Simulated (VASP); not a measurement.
# MnS with revPBE: from relaxation to properties, part 3 of 5

Aim: relax MnS, then compute properties on the relaxed cell. The start is a computed cell from the Materials Project.

VASP 6.6.1, plane waves and PAW; the level of theory is named at each step.

Still holding for the runs below: The cell holds one magnetic atom, so no antiferromagnetic order fits into it. Experiment finds antiferromagnetic order in this phase (below 150 K, arxiv:1108.4537), so this ferromagnetic run describes another state.

So far, moment of the cell, from the last line of the log (μB): step 2 (relaxing cell and atoms (revPBE)) 4.67.

### 4. Band structure (revPBE)

This step: revPBE, spin-polarised from a ferromagnetic start; plane waves and PAW (Mn_pv, S) (VASP 6.6.1).

Levels along the symmetry lines show where the bands peak and cross; KPOINTS_OPT computes them in the converged potential.

Input file INCAR:

```
SYSTEM = MnS
PREC = Accurate
ENCUT = 400
EDIFF = 1E-06
NELM = 100
ISMEAR = 0
SIGMA = 0.05
LREAL = .FALSE.
ALGO = Normal
GGA = RE
ISPIN = 2
MAGMOM = 4.242 0.093
LMAXMIX = 4
LORBIT = 11
LWAVE = .FALSE.
LCHARG = .FALSE.
```

Input file POSCAR:

```
MnS
1.0
    0.0000000000      2.5857884300      2.5857884300
    2.5857884300      0.0000000000      2.5857884300
    2.5857884300      2.5857884300      0.0000000000
Mn S
1 1
Direct
    0.0000000000      0.0000000000      0.0000000000
    0.5000000000      0.5000000000      0.5000000000
```

Input file KPOINTS:

```
Automatic mesh
0
Gamma
8 8 8
0 0 0
```

Input file KPOINTS_OPT:

```
Line mode
16
Line-mode
Reciprocal
  0.00000000   0.00000000   0.00000000 GAMMA
  0.50000000   0.00000000   0.50000000 X

  0.50000000   0.00000000   0.50000000 X
  0.50000000   0.25000000   0.75000000 W

  0.50000000   0.25000000   0.75000000 W
  0.37500000   0.37500000   0.75000000 K

  0.37500000   0.37500000   0.75000000 K
  0.00000000   0.00000000   0.00000000 GAMMA

  0.00000000   0.00000000   0.00000000 GAMMA
  0.50000000   0.50000000   0.50000000 L

  0.50000000   0.50000000   0.50000000 L
  0.62500000   0.25000000   0.62500000 U

  0.62500000   0.25000000   0.62500000 U
  0.50000000   0.25000000   0.75000000 W

  0.50000000   0.25000000   0.75000000 W
  0.50000000   0.50000000   0.50000000 L

  0.50000000   0.50000000   0.50000000 L
  0.37500000   0.37500000   0.75000000 K

  0.62500000   0.25000000   0.62500000 U
  0.50000000   0.00000000   0.50000000 X
```

Potentials, in the order of the species: Mn_pv and S (PBE family, release 64).

Launch:

```sh
mpirun -np 1 vasp_std
```

What it wrote:

```text
[... set-up lines as in an earlier step ...]
 entering main loop
       N       E                     dE             d eps       ncg     rms          rms(c)
DAV:   1     0.119994490165E+03    0.11999E+03   -0.95106E+03  1820   0.109E+03
DAV:   2    -0.932533153772E+01   -0.12932E+03   -0.12418E+03  1915   0.304E+02
DAV:   3    -0.145690666449E+02   -0.52437E+01   -0.52150E+01  2104   0.692E+01
DAV:   4    -0.146322653877E+02   -0.63199E-01   -0.63191E-01  2055   0.783E+00
DAV:   5    -0.146335229922E+02   -0.12576E-02   -0.12576E-02  2244   0.112E+00    0.119E+01
DAV:   6    -0.135362287832E+02    0.10973E+01   -0.78727E+00  1832   0.350E+01    0.109E+01
DAV:   7    -0.135350685547E+02    0.11602E-02   -0.80862E-01  1792   0.127E+01    0.636E+00
DAV:   8    -0.135436927102E+02   -0.86242E-02   -0.51871E-02  2048   0.237E+00    0.327E+00
DAV:   9    -0.135402336773E+02    0.34590E-02   -0.10528E-02  1908   0.135E+00    0.245E-01
DAV:  10    -0.135407718254E+02   -0.53815E-03   -0.21935E-03  2007   0.418E-01    0.140E-01
DAV:  11    -0.135408342669E+02   -0.62442E-04   -0.16746E-04  1938   0.139E-01    0.969E-02
DAV:  12    -0.135408726604E+02   -0.38394E-04   -0.64139E-05  1950   0.622E-02    0.687E-02
DAV:  13    -0.135408828998E+02   -0.10239E-04   -0.13857E-05  2124   0.353E-02    0.308E-02
DAV:  14    -0.135408836483E+02   -0.74846E-06   -0.11287E-05  1831   0.390E-02    0.806E-03
DAV:  15    -0.135408849991E+02   -0.13508E-05   -0.11022E-06  1496   0.795E-03    0.185E-03
DAV:  16    -0.135408849869E+02    0.12147E-07   -0.53998E-08   975   0.199E-03
   1 F= -.13540885E+02 E0= -.13540528E+02  d E =-.713511E-03  mag=     4.6734
 Start KPOINTS_OPT (optional k-point list driver)
k-point batch [1-29\160]
       N       E                     dE             ncg
DAV:   1    -0.280990539408E+04   -0.16677E+05     1843
DAV:   2    -0.624108615193E+04   -0.34312E+04     1922
DAV:   3    -0.636451794970E+04   -0.12343E+03     2160
DAV:   4    -0.636601244924E+04   -0.14945E+01     2293
DAV:   5    -0.636604528715E+04   -0.32838E-01     2189
DAV:   6    -0.636604631541E+04   -0.10283E-02     2293
DAV:   7    -0.636604635508E+04   -0.39672E-04     2215
DAV:   8    -0.636604635657E+04   -0.14860E-05     1815
DAV:   9    -0.636604635679E+04   -0.22303E-06     1591
[...]
k-point batch [146-160\160]
       N       E                     dE             ncg
DAV:   1     0.684970866182E+04   -0.11286E+05      948
DAV:   2     0.511851528192E+04   -0.17312E+04      970
DAV:   3     0.505254979154E+04   -0.65965E+02     1215
DAV:   4     0.505179448636E+04   -0.75531E+00     1124
DAV:   5     0.505177938983E+04   -0.15097E-01     1188
DAV:   6     0.505177896491E+04   -0.42492E-03     1180
DAV:   7     0.505177894953E+04   -0.15383E-04     1159
DAV:   8     0.505177894901E+04   -0.51560E-06      919
```

Run time: 41 s. Hardware: 1 MPI rank of Intel Xeon Platinum 8488C (Sapphire Rapids), shared host; peak memory 0.16 GiB.

Parts of OUTCAR (step 4):

```text
The static configuration has the point symmetry O_h .

 Found     29 irreducible k-points:

   NELECT =      19.0000    total number of electrons

 E-fermi :   7.0475

 k-point     3 :       0.2500    0.0000    0.0000
  band No.  band energies     occupation
    ...
      8       3.8151      1.00000
      9       3.8151      1.00000
     10       4.3209      1.00000
     11       6.4133      1.00000
     12       6.4133      1.00000
     13      10.6654      0.00000
     14      14.0194      0.00000
     15      14.1860      0.00000

 k-point     4 :       0.3750    0.0000    0.0000
  band No.  band energies     occupation
    ...
      6       2.1518      1.00000
      7       2.1518      1.00000
      8       4.0066      1.00000
      9       4.0066      1.00000
     10       4.4128      1.00000
     11       7.1169      0.02482
     12       7.1169      0.02482
     13      10.1752      0.00000
     14      12.8916      0.00000
     15      12.8916      0.00000

  Total       -0.0128206     -0.0128206     -0.0128206      0.0000000     -0.0000000     -0.0000000
  in kB       -0.5940300     -0.5940300     -0.5940300      0.0000000     -0.0000000     -0.0000000
  external PRESSURE =      -0.5940300 kB  Pullay stress =       0.0000000 kB

 POSITION                                       TOTAL-FORCE (eV/Angst)
 -----------------------------------------------------------------------------------
      0.00000      0.00000      0.00000         0.000000     -0.000000     -0.000000
      2.58579      2.58579      2.58579        -0.000000      0.000000      0.000000
 -----------------------------------------------------------------------------------
    total drift:                                0.000000     -0.000000     -0.000000

  FREE ENERGIE OF THE ION-ELECTRON SYSTEM (eV)
  ---------------------------------------------------
  free  energy   TOTEN  =       -13.5408849869 eV

  energy  without entropy=      -13.5401714758  energy(sigma->0) =      -13.54052823

[... 16 parts as in an earlier step ...]

[... 5 further parts left out ...]
```

This step gave:

* Fermi energy: 7.048 eV
* pressure: -0.05940 GPa

Spin up. Electronic bands along the path, in eV, zero at the Fermi level; # counts the bands kept:

```tsv
point	#5	#6	#7	#8	#9
Γ	-3.40	-1.99	-1.99	-1.99	1.84
0.53 of the way	-3.26	-2.12	-2.12	-1.65	3.40
X	-3.14	-2.82	-2.82	-2.31	0.84
0.53 of the way	-2.82	-2.77	-2.59	-2.20	2.26
W	-2.76	-2.76	-2.51	-2.14	4.16
0.53 of the way	-2.88	-2.66	-2.34	-1.83	3.21
K	-2.90	-2.63	-2.30	-1.49	2.51
0.53 of the way	-3.08	-2.39	-1.96	0.02	4.50
Γ	-3.40	-1.99	-1.99	-1.99	1.84
0.47 of the way	-3.26	-2.73	-0.74	-0.74	3.60
L	-2.96	-2.57	0.36	0.36	2.78
0.53 of the way	-2.95	-2.63	-1.27	-0.43	3.55
U	-2.90	-2.63	-2.30	-1.49	2.51
0.47 of the way	-2.88	-2.66	-2.34	-1.83	3.21
W	-2.76	-2.76	-2.51	-2.14	4.16
0.47 of the way	-2.97	-2.65	-1.45	-0.88	4.37
L	-2.96	-2.57	0.36	0.36	2.78
0.47 of the way	-2.95	-2.62	-1.02	-0.28	3.64
K	-2.90	-2.63	-2.30	-1.49	2.51
jump to U	-2.90	-2.63	-2.30	-1.49	2.51
0.53 of the way	-2.84	-2.78	-2.53	-2.29	1.37
X	-3.14	-2.82	-2.82	-2.31	0.84
```

Of the projections kept (Mn, S), the largest for each band there; the rest of the weight can lie on other orbitals:

```tsv
point	#5	#6	#7	#8	#9
Γ	Mn 1.00	S 0.95	S 0.95	S 0.95	S 0.54
X	Mn 1.00	Mn 1.00	Mn 1.00	Mn 0.96	Mn 0.89
W	Mn 0.90	Mn 0.90	Mn 0.96	Mn 0.91	Mn 0.58
K	Mn 1.00	Mn 0.96	Mn 0.94	Mn 0.70	Mn 0.79
Γ	Mn 1.00	S 0.95	S 0.95	S 0.95	S 0.54
L	Mn 1.00	Mn 0.96	Mn 0.56	Mn 0.56	Mn 0.54
```

The electronic bands as a text plot (rows in eV):

```
    4.4 |   *               ***                   ****
    3.9 |            **    *   *            *    *    *
    3.4 |  * *         *  *          ***   * *         * ***
    2.9 | *   *     *   **      *   *   ***   * *       *   **
    2.4 |                          *           *
    1.9 |*         *             **                           *
    1.4 |      *                                               *
    0.9 |       ***                                             *
    0.4 |                   **          ***            ***
   -0.1 |                  *  *        *   **         ** **
   -0.6 |                 *    *      *      *       **   **
   -1.1 |                *      *    *      * *      *     **
   -1.6 |  ****         *          **        * **  **        *
   -2.1 |***************** *********          ** ****       *****
   -2.6 |      *****************    *****************************
   -3.1 |    ******** **********     ************* **************
   -3.6 |***** ****           *******                          **
   -4.1 | *  ******           ***   **                         **
   -4.6 |  *       *    **   ***     ***      ***            ***
   -5.0 |   *       ****  *****         ******   ************
   -5.5 |    *       ******           *      ********       ***
   -6.0 |     *******   ***  *                **   **        ****
   -6.5 |                  **          *     *       *     **
   -7.0 |                               *****         *****
         Γ       X    W  K        Γ      L     U  W     L   K|U X
```

Spin down. The electronic bands at the labelled points (eV, zero at the Fermi level; # counts the bands kept):

```tsv
point	#1	#2	#3	#4	#5	#6	#7
Γ	-1.78	-1.78	-1.78	0.26	0.26	0.26	0.30
0.53 of the way	-4.84	-2.89	-2.89	-0.41	0.54	1.42	1.42
X	-5.76	-3.33	-3.33	-0.90	0.75	1.52	1.52
0.53 of the way	-5.52	-4.07	-3.92	-0.01	1.04	1.42	1.52
W	-4.94	-4.94	-4.31	0.97	0.97	1.20	1.48
0.53 of the way	-5.26	-4.88	-3.83	0.46	1.29	1.38	1.52
K	-5.35	-4.94	-3.51	0.22	1.38	1.49	1.52
0.53 of the way	-4.74	-3.29	-3.08	0.67	0.79	1.04	1.26
Γ	-1.78	-1.78	-1.78	0.26	0.26	0.26	0.30
0.47 of the way	-4.36	-2.80	-2.80	0.66	0.66	0.71	1.73
L	-6.57	-3.51	-3.51	1.26	1.26	1.46	3.20
0.53 of the way	-6.09	-4.24	-3.53	0.91	1.28	1.35	2.06
U	-5.35	-4.94	-3.51	0.22	1.38	1.49	1.52
0.47 of the way	-5.26	-4.88	-3.83	0.46	1.29	1.38	1.52
W	-4.94	-4.94	-4.31	0.97	0.97	1.20	1.48
0.47 of the way	-5.94	-4.35	-3.65	1.00	1.07	1.41	1.98
L	-6.57	-3.51	-3.51	1.26	1.26	1.46	3.20
0.47 of the way	-6.20	-4.09	-3.53	0.99	1.27	1.36	2.19
K	-5.35	-4.94	-3.51	0.22	1.38	1.49	1.52
jump to U	-5.35	-4.94	-3.51	0.22	1.38	1.49	1.52
0.53 of the way	-5.67	-3.89	-3.39	-0.52	0.96	1.49	1.52
X	-5.76	-3.33	-3.33	-0.90	0.75	1.52	1.52
```

Of the projections kept (Mn, S), the largest for each band there; the rest of the weight can lie on other orbitals:

```tsv
point	#1	#2	#3	#4	#5	#6	#7
Γ	S 0.96	S 0.96	S 0.96	Mn 1.00	Mn 1.00	Mn 1.00	Mn 1.00
X	S 0.84	S 0.91	S 0.91	Mn 1.00	Mn 1.00	Mn 1.00	Mn 1.00
W	S 0.81	S 0.81	S 0.70	Mn 0.95	Mn 0.95	Mn 1.00	Mn 0.97
K	S 0.82	S 0.73	S 0.76	Mn 0.95	Mn 1.00	Mn 0.98	Mn 0.98
Γ	S 0.96	S 0.96	S 0.96	Mn 1.00	Mn 1.00	Mn 1.00	Mn 1.00
L	S 0.68	S 0.63	S 0.63	Mn 1.00	Mn 1.00	Mn 0.97	Mn 0.79
```

The electronic bands as a text plot (rows in eV, shown from -6.6 to 2.5 only):

```
    2.3 |        *        *   *             **       **   **
    1.9 |     ***        *     *      *      **     *      ***
    1.5 |   ******************       *   ************************
    1.2 |  **       **** ****** *      ******** ***  ******** *
    0.8 | **   ***** **   * *****   ****     *   ****      **  **
    0.4 |******     *  ***    ********        ***            *
    0.0 | **                                                  *
   -0.3 |   ***    *                                           *
   -0.7 |      ****                                             *
   -1.1 |
   -1.5 |
   -1.9 |*                       ***
   -2.2 | **                    *  **
   -2.6 | * *                  *     *
   -3.0 |    **               * *   * *
   -3.4 |  *   ****      * ***         *********      ***********
   -3.7 |          *   ** *  * *     *     *    *   **** **    *
   -4.1 |   *       ***     *               *    * * *     *
   -4.5 |           *      *  *              *    * *         *
   -4.9 |    *       **** *           *       ******        **
   -5.2 |     *     ** ***   *                **** *         *
   -5.6 |      *****      ***          *            *       * ***
   -6.0 |                                    *       *     *
   -6.4 |                               *****         *****
         Γ       X    W  K        Γ      L     U  W     L   K|U X
```

There is no gap at this level.

Spin up: of the bands kept, 2 cross the Fermi level on this path. Spin down: of the bands kept, 1 crosses the Fermi level on this path.

### 5. Density of states (revPBE)

A density of states needs more k-points than a total energy; ISMEAR = -5 takes tetrahedra, and LORBIT projects the states on the PAW spheres. The mesh is finer than in the run before.

INCAR: that of step 4 with these lines changed.

```diff
@@ -5,3 +5,3 @@
 NELM = 100
-ISMEAR = 0
+ISMEAR = -5
 SIGMA = 0.05
@@ -16 +16,2 @@
 LCHARG = .FALSE.
+NEDOS = 2001
```

POSCAR is that of step 4.

Input file KPOINTS:

```
Automatic mesh
0
Gamma
11 11 11
0 0 0
```

Launch:

```sh
mpirun -np 1 vasp_std
```

What it wrote:

```text
[... set-up lines as in an earlier step ...]
 entering main loop
       N       E                     dE             d eps       ncg     rms          rms(c)
DAV:   1     0.118502318903E+03    0.11850E+03   -0.95532E+03  3543   0.109E+03
DAV:   2    -0.927708514080E+01   -0.12778E+03   -0.12196E+03  3640   0.302E+02
DAV:   3    -0.145681221248E+02   -0.52910E+01   -0.52644E+01  4151   0.686E+01
DAV:   4    -0.146342091484E+02   -0.66087E-01   -0.66035E-01  3985   0.793E+00
DAV:   5    -0.146354883255E+02   -0.12792E-02   -0.12771E-02  4324   0.111E+00    0.118E+01
DAV:   6    -0.135330377998E+02    0.11025E+01   -0.79192E+00  3549   0.352E+01    0.108E+01
DAV:   7    -0.135255982562E+02    0.74395E-02   -0.83328E-01  3474   0.130E+01    0.642E+00
DAV:   8    -0.135338811136E+02   -0.82829E-02   -0.47083E-02  4160   0.221E+00    0.343E+00
DAV:   9    -0.135299902126E+02    0.38909E-02   -0.15938E-02  3655   0.154E+00    0.360E-01
DAV:  10    -0.135315047782E+02   -0.15146E-02   -0.26769E-03  3738   0.488E-01    0.115E-01
DAV:  11    -0.135312918081E+02    0.21297E-03   -0.42068E-04  3881   0.181E-01    0.112E-01
DAV:  12    -0.135312620479E+02    0.29760E-04   -0.82377E-05  3647   0.976E-02    0.845E-02
DAV:  13    -0.135312826888E+02   -0.20641E-04   -0.70493E-06  3927   0.303E-02    0.546E-02
DAV:  14    -0.135312571493E+02    0.25539E-04   -0.16076E-05  3542   0.371E-02    0.147E-02
DAV:  15    -0.135312492805E+02    0.78688E-05   -0.86832E-07  3190   0.111E-02    0.450E-03
DAV:  16    -0.135312496559E+02   -0.37543E-06   -0.10790E-07  1806   0.322E-03
   1 F= -.13531250E+02 E0= -.13531250E+02  d E =0.000000E+00  mag=     4.7421
 -----------------------------------------------------------------------------
|                                                                             |
|           W    W    AA    RRRRR   N    N  II  N    N   GGGG   !!!           |
|           W    W   A  A   R    R  NN   N  II  NN   N  G    G  !!!           |
|           W    W  A    A  R    R  N N  N  II  N N  N  G       !!!           |
|           W WW W  AAAAAA  RRRRR   N  N N  II  N  N N  G  GGG   !            |
|           WW  WW  A    A  R   R   N   NN  II  N   NN  G    G                |
|           W    W  A    A  R    R  N    N  II  N    N   GGGG   !!!           |
|                                                                             |
|     Tetrahedron method does not include variations of the Fermi             |
|     occupations, so forces and stress will be inaccurate. We suggest        |
|     using a different smearing scheme ISMEAR = 1 or 2 for metals in         |
|     relaxations.                                                            |
|                                                                             |
 -----------------------------------------------------------------------------
```

Run time: 32 s. Hardware: 1 MPI rank; peak memory 0.16 GiB.

From OUTCAR (step 5):

```text
   k-points           NKPTS =     56   k-points in BZ     NKDIM =     56   number of bands    NBANDS=     15

   NELECT =      19.0000    total number of electrons

 E-fermi :   7.0043

 spin component 1
 k-point     1 :       0.0000    0.0000    0.0000
  band No.  band energies     occupation
    ...
      8       3.6237      1.00000
      9       3.6237      1.00000
     10       5.0726      1.00000
     11       5.0726      1.00000
     12       5.0726      1.00000
     13       8.8913      0.00000
     14      15.5775      0.00000
     15      15.5775      0.00000

 k-point     2 :       0.0909    0.0000    0.0000
  band No.  band energies     occupation
    ...
      8       3.5804      1.00000
      9       3.5804      1.00000
     10       4.6968      1.00000
     11       5.3726      1.00000
     12       5.3726      1.00000
     13       9.4427      0.00000
     14      14.8545      0.00000
     15      15.5516      0.00000

  Total        0.1742667      0.1742667      0.1742667      0.0000000      0.0000000      0.0000000
  in kB        8.0745057      8.0745057      8.0745057      0.0000000      0.0000000      0.0000000
  external PRESSURE =       8.0745057 kB  Pullay stress =       0.0000000 kB

  FREE ENERGIE OF THE ION-ELECTRON SYSTEM (eV)
  ---------------------------------------------------
  free  energy   TOTEN  =       -13.5312496559 eV

  energy  without entropy=      -13.5312496559  energy(sigma->0) =      -13.53124966

 magnetization (x)
# of ion       s       p       d       tot
------------------------------------------
    1        0.052   0.041   4.184   4.278
    2        0.027   0.083   0.000   0.110
--------------------------------------------------
tot          0.079   0.125   4.184   4.388

[... 7 parts as in an earlier step ...]

[... 15 further parts left out ...]
```

With tetrahedra the forces and stress of a metal are not exact derivatives of the energy.

This step gave:

| Item | Value |
| --- | --- |
| irreducible k-points | 56 |
| free energy (TOTEN) | -13.53 eV |
| Fermi energy | 7.004 eV |
| pressure | 0.8075 GPa |
| moment of the cell, from the last line of the log | 4.742 μB |
| DOS at the Fermi level | 0.9377 states/eV/cell |

Spin moment in the PAW sphere by atom:

```tsv
atom	spin moment in the PAW sphere (μB)
Mn1	4.28
S2	0.11
```

The density of states has structure finer than the step of the table below, so its rows give means over 0.5 eV, whole bins alone (the curve runs from -12.0 to 5.42 eV). Peaks (eV: height): total down -5.53: 1.86, -3.49: 2.72, 1.22: 4.17, 1.45: 8.14; total up -6.10: 1.62, -4.88: 4.30, -2.92: 8.31, -2.61: 5.38; Mn d up -4.88: 1.93, -2.92: 7.68, -2.61: 4.36; Mn d down 1.22: 3.52, 1.45: 6.93; S p up -6.10: 0.463, -4.88: 1.03, -2.61: 0.289, -1.80: 0.285.

States under -12.0 eV and over 5.4 eV are left out. The density of states by energy, zero at the Fermi level; means over each step; values in states/eV/cell:

```tsv
energy (eV)	total down	total up	Mn d up	Mn d down	S p up	S p down
-7.5	0	0	0	0	0	0
-7.0	0	0.153	0.0149	0	0.0401	0
-6.5	0.0480	0.580	0.0703	0.00169	0.156	0.0145
-6.0	0.340	0.936	0.121	0.0124	0.266	0.107
-5.5	1.09	0.486	0.106	0.0398	0.133	0.363
-5.0	0.321	1.96	0.796	0.0172	0.476	0.110
-4.5	0.562	1.29	0.588	0.0346	0.285	0.206
-4.0	0.769	0.551	0.293	0.0706	0.101	0.300
-3.5	1.80	0.807	0.627	0.247	0.0464	0.753
-3.0	0.724	3.35	3.01	0.0985	0.0439	0.315
-2.5	0.249	2.13	1.64	0.0289	0.162	0.116
-2.0	0.0680	1.09	0.658	0.00534	0.178	0.0349
-1.5	1.4e-4	0.857	0.435	0	0.192	6.4e-5
-1.0	0.00122	0.681	0.329	7.1e-4	0.168	1.0e-5
-0.5	0.119	0.586	0.267	0.0728	0.169	0.00312
0.0	0.357	0.512	0.231	0.237	0.167	0.0114
0.5	1.05	0.0294	0.0134	0.791	0.0102	0.0234
1.0	2.35	0.0105	1.2e-4	1.92	2.5e-4	0.0427
1.5	3.47	0.0567	7.9e-4	2.95	0.00234	0.0866
2.0	1.20	0.0917	0.00186	0.935	0.00564	0.0714
2.5	0.763	0.145	0.00394	0.553	0.0112	0.0768
3.0	0.438	0.228	0.00772	0.278	0.0202	0.0566
3.5	0.107	0.475	0.0175	0.00726	0.0423	0.00546
4.0	0.210	0.759	0.0323	0.0172	0.0805	0.0138
4.5	0.415	0.232	0.00811	0.0397	0.0242	0.0306
5.0	0.728	0.303	0.00992	0.0716	0.0308	0.0578
```

The finer mesh and the other smearing move the Fermi level by -0.04 eV from the 8×8×8 run, a small shift, which tests the Fermi level alone. Of the states within 0.3 eV of the Fermi level, the largest shares in the PAW spheres are Mn d 54 % and S p 20 %. The rest lies in smaller channels or between the spheres.

(Continued in part 4 of 5.)

[Lines on the potential files, build, host, timing and source positions are cut from VASP's logs without a mark.]

[Logs are printed without paths, hosts, clocks, repeated set-up lines and the standing remarks that a program may print on its own settings, such as how far it seeks lower states.]

[Hosts, paths, dates, database ids (printed as entryN), source tags and the programs' standing remarks are cut or masked in the printed files.]

[A measured line is paired with the nearest computed mode of its activity, which favours agreement.]

[In band tables of VASP the shares of atoms and orbitals are scaled to a sum of 1 inside the atoms' spheres.]
